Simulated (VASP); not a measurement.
# TlIn (R-3m) in VASP: further runs

Runs on TlIn. Level: PBEsol. Tasks: single point.

All numbers are computed with VASP 6.6.1; they aren't measurements. Logs are shortened: lines on timing, memory, paths and dates and some standing lists are left out, and cuts for length are marked.

### Step 1. The cell of the first run

It takes space group R-3m (No. 166, trigonal). Conventional cell: a = 3.430 Å, b = 3.430 Å, c = 16.560 Å, α = 90.00°, β = 90.00°, γ = 120.00°. Within 4.5 Å of Tl (site symmetry -3m) lie 6 In at 3.40 Å and 6 Tl at 3.43 Å. Within 4.5 Å of In (site symmetry -3m) lie 6 Tl at 3.40 Å and 6 In at 3.43 Å.

### Step 2. Single point, PBEsol

The input, INCAR:

```
SYSTEM = TlIn
  PREC = Accurate
  ENCUT = 520
  EDIFF = 1E-6
  ISMEAR = -1
  SIGMA = 0.1
  LREAL = .FALSE.
  LASPH = .TRUE.
  NELM = 100
  ALGO = Normal
  ISIF = 2
  LWAVE = .FALSE.
  LCHARG = .FALSE.
  GGA = PS
  NBANDS = 20
```

The input, KPOINTS:

```
Automatic mesh
0
G
  12 12 12
  0 0 0
```

The input, POSCAR:

```
TlIn
1.0
    1.7149269750      0.9901139400      5.5200871266
   -1.7149269750      0.9901139400      5.5200871266
    0.0000000000     -1.9802278800      5.5200871266
Tl In
1 1
Direct
    0.5000000000      0.5000000000      0.5000000000
    0.0000000000      0.0000000000      0.0000000000
```

Potentials or basis: VASP PAW PBE potentials, release 64 (Tl_d, In_d).

The run is started by

```sh
$ cat potpaw_PBE.64/Tl_d/POTCAR potpaw_PBE.64/In_d/POTCAR > POTCAR
$ mpirun -np 1 vasp_std > vasp.out
```

OUTCAR:

```text
SYSTEM = TlIn
   PREC = Accurate
   ENCUT = 520
   EDIFF = 1E-6
   ISMEAR = -1
   LREAL = .FALSE.
   LASPH = .TRUE.
   NELM = 100
   ISIF = 2
   GGA = PS

 ion  position               nearest neighbor table
   1  0.500  0.500  0.500-   2 3.40   2 3.40   2 3.40   2 3.40   2 3.40   2 3.40
   2  0.000  0.000  0.000-   1 3.40   1 3.40   1 3.40   1 3.40   1 3.40   1 3.40

  LATTYP: Found a trigonal (rhomboedric) cell.
 ALAT       =     5.8645257292
 COS(alpha) =     0.8289765321

  Lattice vectors:

 A1 = (   1.7149269750,   0.9901139400,   5.5200871266)
 A2 = (  -1.7149269750,   0.9901139400,   5.5200871266)
 A3 = (   0.0000000000,  -1.9802278800,   5.5200871266)

Analysis of symmetry for initial positions (statically):
=====================================================================
 Subroutine PRICEL returns:
 Original cell was already a primitive cell.

 Routine SETGRP: Setting up the symmetry group for a
 trigonal (rhombohedral) supercell.

 Subroutine GETGRP returns: Found 12 space group operations
 (whereof 12 operations were pure point group operations)
 out of a pool of 12 trial point group operations.

The static configuration has the point symmetry D_3d.

Analysis of symmetry for dynamics (positions and initial velocities):
=====================================================================
 Subroutine PRICEL returns:
 Original cell was already a primitive cell.

 Routine SETGRP: Setting up the symmetry group for a
 trigonal (rhombohedral) supercell.

 Subroutine GETGRP returns: Found 12 space group operations
 (whereof 12 operations were pure point group operations)
 out of a pool of 12 trial point group operations.

The dynamic configuration has the point symmetry D_3d.

 Subroutine INISYM returns: Found 12 space group operations
 (whereof 12 operations are pure point group operations),
 and found     1 'primitive' translations

----------------------------------------------------------------------------------------

                                     Primitive cell

  volume of cell :      56.2378

  direct lattice vectors                    reciprocal lattice vectors
     1.714926975  0.990113940  5.520087127     0.291557604  0.168330795  0.060385520
    -1.714926975  0.990113940  5.520087127    -0.291557604  0.168330795  0.060385520
     0.000000000 -1.980227880  5.520087127     0.000000000 -0.336661590  0.060385520

  length of vectors
     5.864525729  5.864525729  5.864525926     0.342034361  0.342034361  0.342034263

  position of ions in fractional coordinates (direct lattice)
     0.500000000  0.500000000  0.500000000
     0.000000000  0.000000000  0.000000000

  ion indices of the primitive-cell ions
   primitive index   ion index
                 1           1
                 2           2

----------------------------------------------------------------------------------------

 KPOINTS: Automatic mesh

Automatic generation of k-mesh.
 Grid dimensions read from file:
 generate k-points for:   12   12   12

 Generating k-lattice:

  Cartesian coordinates                     Fractional coordinates (reciprocal lattice)
     0.024296467  0.014027566  0.005032127     0.083333333  0.000000000  0.000000000
    -0.024296467  0.014027566  0.005032127     0.000000000  0.083333333  0.000000000
     0.000000000 -0.028055133  0.005032127     0.000000000  0.000000000  0.083333333

  Length of vectors
     0.028502863  0.028502863  0.028502855

  Shift w.r.t. Gamma in fractional coordinates (k-lattice)
     0.000000000  0.000000000  0.000000000

 Subroutine IBZKPT returns following result:
 ===========================================

 Found    189 irreducible k-points:

 Following reciprocal coordinates:
            Coordinates               Weight
  0.000000  0.000000  0.000000      1.000000
  0.083333  0.000000 -0.000000      6.000000
  0.166667  0.000000  0.000000      6.000000
  0.250000  0.000000 -0.000000      6.000000
  0.333333 -0.000000 -0.000000      6.000000
  0.416667 -0.000000 -0.000000      6.000000
[... 16 lines left out ...]
  0.500000  0.166667  0.000000     12.000000
 -0.416667  0.166667  0.000000     12.000000
 [... further k-points ...]
   k-points           NKPTS =    189   k-points in BZ     NKDIM =    189   number of bands    NBANDS=     20
   number of dos      NEDOS =    301   number of ions     NIONS =      2
   total plane-waves  NPLWV = 110592
   dimension x,y,z NGX =    48 NGY =   48 NGZ =   48
   dimension x,y,z NGXF=    96 NGYF=   96 NGZF=   96
   ions per type =               1   1
   NGX,Y,Z   is equivalent  to a cutoff of  13.61, 13.61, 13.61 a.u.
   NGXF,Y,Z  is equivalent  to a cutoff of  27.21, 27.21, 27.21 a.u.
 SYSTEM =  TlIn
   PREC   = accura    normal or accurate (medium, high low for compatibility)
   ISTART =      0    job   : 0-new  1-cont  2-samecut
   ICHARG =      2    charge: 1-file 2-atom 10-const
   ISPIN  =      1    spin polarized calculation?
   LNONCOLLINEAR =      F non collinear calculations
   LSORBIT =      F    spin-orbit coupling
   LASPH  =      T    aspherical Exc in radial PAW
   ENCUT  =  520.0 eV  38.22 Ry    6.18 a.u.  10.90 10.90 10.90*2*pi/ulx,y,z
   NELM   =    100;   NELMIN=  2; NELMDL= -5     # of ELM steps
   EDIFF  = 0.1E-05   stopping-criterion for ELM
   LREAL  =      F    real-space projection
   EDIFFG = 0.1E-04   stopping-criterion for IOM
   NSW    =      0    number of steps for IOM
   IBRION =     -1    ionic relax: 0-MD 1-quasi-New 2-CG
   NFREE  =      0    steps in history (QN), initial steepest desc. (CG)
   ISIF   =      2    stress and relaxation
   ISYM   =      2    0-nonsym 1-usesym 2-fastsym
   POTIM  = 0.5000    time-step for ionic-motion
   TEBEG  =    0.0;   TEEND  =   0.0 temperature during run
   PSTRESS=    0.0 pullay stress
   NELECT =      26.0000    total number of electrons
   NUPDOWN=      -1.0000    fix difference up-down
   EMIN   =  10.00;   EMAX   =-10.00  energy-range for DOS
   EFERMI =   0.00;   METHOD = LEGACY
   ISMEAR =    -1;   SIGMA  =   0.10  broadening in eV -4-tet -1-fermi 0-gaus
   EFERMI_NEDOS =   21; number of points for ismear=-14 and -15
   IALGO  =     38    algorithm
   IMIX   =      4    mixing-type and parameters
     AMIX     =   0.40;   BMIX     =  1.00
     AMIX_MAG =   1.60;   BMIX_MAG =  1.00
  volume/ion in A,a.u.               =      28.12       189.76
  Fermi-wavevector in a.u.,A,eV,Ry     =   1.265872  2.392152 21.802426  1.602433
  Thomas-Fermi vector in A             =   2.399103
   LORBIT       =      0    0 simple, 1 ext, 2 COOP (PROOUT), +10 PAW based schemes
   GGA     = PS    functional components
   LHFCALC =     F    Hartree Fock is set to
   AEXX    =    0.0000 exact exchange contribution
   IVDW    =     0    specifies the selected vdW correction
   LEPSILON=     F    determine dielectric tensor
   LRPA    =     F    only Hartree local field effects (RPA)
 non-spin polarized calculation
  energy-cutoff  :      520.00
  volume of cell :       56.24
 maximum number of plane-waves:      1535
 NGX is ok and might be reduce to    48
   NGX = 21   NGY = 21   NGZ = 21

 number of electron      25.9999998 magnetization

 Free energy of the ion-electron system (eV)
  ---------------------------------------------------
  ext. energy  EPLUGINS =         0.00000000
  ---------------------------------------------------
  free energy    TOTEN  =        -5.58528506 eV

  energy without entropy =       -5.55323027  energy(sigma->0) =       -5.56925766

 E-fermi :   6.5228     XC(G=0): -10.2592

 val. band max:        6.4895172591   @ k =   0.3333   0.3333  -0.0000
 cond. band min:       6.5353368279   @ k =  -0.4167   0.0833   0.0833
 fundamental gap:      0.0458195688
 Fermi energy:         6.5227862487

 k-point     1 :       0.0000    0.0000    0.0000
  band No.  band energies     occupation
      1      -7.9519      2.00000
      2      -7.8858      2.00000
      3      -7.8858      2.00000
      4      -7.7629      2.00000
      5      -7.7628      2.00000
      6      -5.0769      2.00000
[... 12 lines left out ...]
     19      17.0946      0.00000
     20      17.7779      0.00000

 k-point     2 :       0.0833    0.0000   -0.0000
  band No.  band energies     occupation
      1      -7.9421      2.00000
      2      -7.8885      2.00000
      3      -7.8703      2.00000
      4      -7.7726      2.00000
      5      -7.7646      2.00000
      6      -5.0531      2.00000
[... 12 lines left out ...]
     19      16.5788      0.00000
     20      17.7041      0.00000

 k-point     3 :       0.1667    0.0000    0.0000
  band No.  band energies     occupation
      1      -7.9321      2.00000
      2      -7.8799      2.00000
      3      -7.8279      2.00000
      4      -7.7989      2.00000
      5      -7.7693      2.00000
      6      -5.0251      2.00000
[... 12 lines left out ...]
     19      15.8499      0.00000
     20      17.7795      0.00000

 k-point     4 :       0.2500    0.0000   -0.0000
  band No.  band energies     occupation
      1      -7.9477      2.00000
      2      -7.8409      2.00000
      3      -7.8333      2.00000
      4      -7.7786      2.00000
      5      -7.7662      2.00000
      6      -5.0630      2.00000
[... 12 lines left out ...]
     19      15.2632      0.00000
     20      17.1105      0.00000

 k-point     5 :       0.3333   -0.0000   -0.0000
  band No.  band energies     occupation
      1      -7.9700      2.00000
      2      -7.8692      2.00000
      3      -7.7946      2.00000
      4      -7.7833      2.00000
      5      -7.7080      2.00000
      6      -5.1192      2.00000
[... 12 lines left out ...]
     19      14.8419      0.00000
     20      16.0271      0.00000

 k-point     6 :       0.4167   -0.0000   -0.0000
  band No.  band energies     occupation
      1      -7.9873      2.00000
      2      -7.8942      2.00000
      3      -7.7880      2.00000
      4      -7.7614      2.00000
      5      -7.6634      2.00000
      6      -5.1628      2.00000
[... 12 lines left out ...]
     19      14.5731      0.00000
     20      15.5351      0.00000

 k-point     7 :       0.5000    0.0000   -0.0000
  band No.  band energies     occupation
      1      -7.9937      2.00000
      2      -7.9033      2.00000
      3      -7.7898      2.00000
      4      -7.7493      2.00000
      5      -7.6470      2.00000
      6      -5.1790      2.00000
[... 12 lines left out ...]
     19      14.4803      0.00000
     20      15.3992      0.00000
[... 277 lines left out ...]
 k-point    20 :       0.2500    0.1667   -0.0000
  band No.  band energies     occupation
      1      -7.9221      2.00000
      2      -7.8799      2.00000
      3      -7.8202      2.00000
      4      -7.7890      2.00000
      5      -7.7751      2.00000
      6      -5.0042      2.00000
[... 12 lines left out ...]
     19      16.4367      0.00000
     20      17.9126      0.00000

 k-point    21 :       0.3333    0.1667    0.0000
  band No.  band energies     occupation
      1      -7.9033      2.00000
      2      -7.8772      2.00000
      3      -7.8468      2.00000
      4      -7.7900      2.00000
      5      -7.7371      2.00000
      6      -4.9731      2.00000
[... 12 lines left out ...]
     19      17.5698      0.00000
     20      17.7238      0.00000

 k-point    22 :       0.4167    0.1667   -0.0000
  band No.  band energies     occupation
      1      -7.9134      2.00000
      2      -7.8709      2.00000
      3      -7.8326      2.00000
      4      -7.8027      2.00000
      5      -7.7031      2.00000
      6      -4.9995      2.00000
[... 12 lines left out ...]
     19      17.6625      0.00000
     20      18.0404      0.00000

 k-point    23 :       0.5000    0.1667    0.0000
  band No.  band energies     occupation
      1      -7.9244      2.00000
      2      -7.8872      2.00000
      3      -7.8134      2.00000
      4      -7.7837      2.00000
      5      -7.6908      2.00000
      6      -5.0289      2.00000
[... 12 lines left out ...]
     19      17.6189      0.00000
     20      18.0120      0.00000

 k-point    24 :      -0.4167    0.1667    0.0000
  band No.  band energies     occupation
      1      -7.9283      2.00000
      2      -7.8923      2.00000
      3      -7.8178      2.00000
      4      -7.7599      2.00000
      5      -7.6925      2.00000
      6      -5.0403      2.00000
[... 12 lines left out ...]
     19      17.3989      0.00000
     20      17.9561      0.00000

 [... further k-points ...]

------------------------ aborting loop because EDIFF is reached ----------------------------------------

  FORCE on cell =-STRESS in cart. coord.  units (eV):
  Direction    XX          YY          ZZ          XY          YZ          ZX
  --------------------------------------------------------------------------------------
  -------------------------------------------------------------------------------------
  Total       -0.5433642     -0.5433646     -0.4883268      0.0000000      0.0000000      0.0000000
  in kB      -15.4800948    -15.4801070    -13.9121148      0.0000000      0.0000000      0.0000000
  external PRESSURE =     -14.9574389 kB  Pullay stress =       0.0000000 kB

 VOLUME and BASIS-vectors are now :
 -----------------------------------------------------------------------------
  energy-cutoff  :      520.00
  volume of cell :       56.24
      direct lattice vectors                 reciprocal lattice vectors
     1.714926975  0.990113940  5.520087127     0.291557604  0.168330795  0.060385520
    -1.714926975  0.990113940  5.520087127    -0.291557604  0.168330795  0.060385520
     0.000000000 -1.980227880  5.520087127     0.000000000 -0.336661590  0.060385520

 POSITION                                       TOTAL-FORCE (eV/Angst)
 -----------------------------------------------------------------------------------
      0.00000      0.00000      8.28013        -0.000000      0.000000      0.000000
      0.00000      0.00000      0.00000         0.000000     -0.000000     -0.000000
 -----------------------------------------------------------------------------------
    total drift:                                0.000000      0.000000     -0.000000

  FREE ENERGIE OF THE ION-ELECTRON SYSTEM (eV)
  ---------------------------------------------------
  free  energy   TOTEN  =        -5.5852850566 eV

  energy  without entropy=       -5.5532302729  energy(sigma->0) =       -5.56925766
```

Wall time 2.5 min (1 thread of Intel Xeon 6975P-C (Granite Rapids), shared host); peak memory 0.46 GiB.

Results:

| Quantity | Value |
| --- | --- |
| Free energy | -5.5853 eV |
| Pressure | -1.5 GPa |
| Band gap on the k mesh | zero (bands 13 and 14 overlap by 5.23 eV) |

Caveat: the PAW data sets were made with another functional, which shifts forces and pressure a little; spin-orbit coupling is left out, which moves the levels of the heavy elements.

### Step 3. Single point, PBEsol

The input, INCAR:

```
SYSTEM = TlIn
PREC = Accurate
ENCUT = 520
EDIFF = 1E-6
ISMEAR = -1
SIGMA = 0.1
LREAL = .FALSE.
LASPH = .TRUE.
NELM = 80
ALGO = Normal
ISIF = 2
LWAVE = .FALSE.
LCHARG = .FALSE.
GGA = PS
NBANDS = 20
```

KPOINTS is that of step 2.

The input, POSCAR:

```
TlIn
1.0
    1.7234589500      0.9950398800      5.4655680816
   -1.7234589500      0.9950398800      5.4655680816
    0.0000000000     -1.9900797600      5.4655680816
Tl In
1 1
Direct
    0.5000000000      0.5000000000      0.5000000000
    0.0000000000      0.0000000000      0.0000000000
```

Potentials or basis: VASP PAW PBE potentials, release 64 (Tl_d, In_d).

The run is started by

```sh
$ cat potpaw_PBE.64/Tl_d/POTCAR potpaw_PBE.64/In_d/POTCAR > POTCAR
$ mpirun -np 1 vasp_std > vasp.out
```

Wall time 2.8 min (1 thread of Intel Xeon 6975P-C (Granite Rapids), shared host); peak memory 0.46 GiB.

Results (log left out):

| Item | Value |
| --- | --- |
| Free energy | -5.5845 eV |
| Pressure | -1.5 GPa |
| Band gap on the k mesh | zero (bands 13 and 14 overlap by 5.40 eV) |

Stress tensor (GPa, compression positive):
```
-1.58  0.00  0.00
 0.00 -1.58  0.00
 0.00  0.00 -1.28
```

Levels at points of the mesh, in eV from the Fermi level:
| k point | band 9 | band 10 | band 11 | band 12 | band 13 | band 14 | band 15 | band 16 | band 17 | band 18 |
| --- | --- | --- | --- | --- | --- | --- | --- | --- | --- | --- |
| (0.00, 0.00, 0.00) | -11.16 | -11.16 | -9.66 | -4.40 | -2.92 | 7.76 | 7.76 | 9.99 | 9.99 | 10.28 |
| (0.50, 0.00, 0.00) | -11.19 | -10.97 | -5.30 | -4.38 | -0.60 | -0.35 | 3.20 | 3.22 | 5.32 | 5.44 |
| (0.50, 0.50, 0.00) | -11.15 | -10.97 | -5.10 | -3.05 | -2.61 | -1.92 | 3.75 | 4.26 | 7.18 | 8.16 |
| (0.50, 0.50, 0.50) | -11.17 | -11.17 | -8.66 | -7.69 | 3.38 | 3.57 | 8.55 | 8.55 | 8.81 | 8.81 |

Caveat: the PAW data sets were made with another functional, which shifts forces and pressure a little; spin-orbit coupling is left out, which moves the levels of the heavy elements.
